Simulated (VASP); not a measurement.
Write the native input for VASP 6.6.1 that does the following.

| Quantity | Value |
| --- | --- |
| Task | single point |
| Functional | LDA |
| Potentials or basis | VASP PAW LDA potentials, release 64 (Ti_sv, Fe) |
| Cutoff | 520 eV |
| k mesh | 6 × 6 × 6 |
| Occupations | gaussian, width 0.1 eV |
| Spin | collinear spin, typed start |
| Starting moments | [0.0, 0.12] μB |
| Dipole correction | no |
| Further INCAR settings | ALGO = Fast; EDIFF = 1e-06; NBANDS = 21 |

The structure of TiFe lies in POSCAR:

```
TiFe
1.0
    2.9760000000      0.0000000000      0.0000000000
    0.0000000000      2.9760000000      0.0000000000
    0.0000000000      0.0000000000      2.9760000000
Ti Fe
1 1
Direct
    1.1450000000      1.3970000000      1.3250000000
    0.6450000000      0.8970000000      0.8250000000
```

One way to write it, as run:

INCAR

```
  ALGO = Fast
  EDIFF = 1E-6
  ENCUT = 520
  GGA = CA
  ISIF = 2
  ISMEAR = 0
  ISPIN = 2
  LASPH = True
  LCHARG = False
  LMAXMIX = 4
  LORBIT = 11
  LREAL = False
  LWAVE = False
  MAGMOM = 0 0.12
  NBANDS = 21
  NELM = 150
  PREC = Accurate
  SIGMA = 0.1
```

KPOINTS

```
k-points
0
Gamma
  6 6 6
```

Potentials or basis: VASP PAW LDA potentials, release 64 (Ti_sv, Fe).

Launch:

```console
$ cat potpaw_LDA.64/Ti_sv/POTCAR potpaw_LDA.64/Fe/POTCAR > POTCAR
$ mpirun -np 1 vasp_std > vasp.out
```

It gave:

```json
{
 "Pressure": "-16.7 GPa",
 "Band gap on the k mesh": "none (metal or under the smearing width)",
 "Net moment": "0.01 μB per cell",
 "Valence electrons inside the program's atomic spheres": "Ti 10.35; Fe 7.35"
}
```

Caveat: so large a pressure means that the cell lies far from this level's equilibrium, or that cutoff or potentials fall short.

Wall time 11 s on 1 thread of Intel(R) Xeon(R) 6975P-C (Granite Rapids) (shared host), peak memory 0.14 GiB.
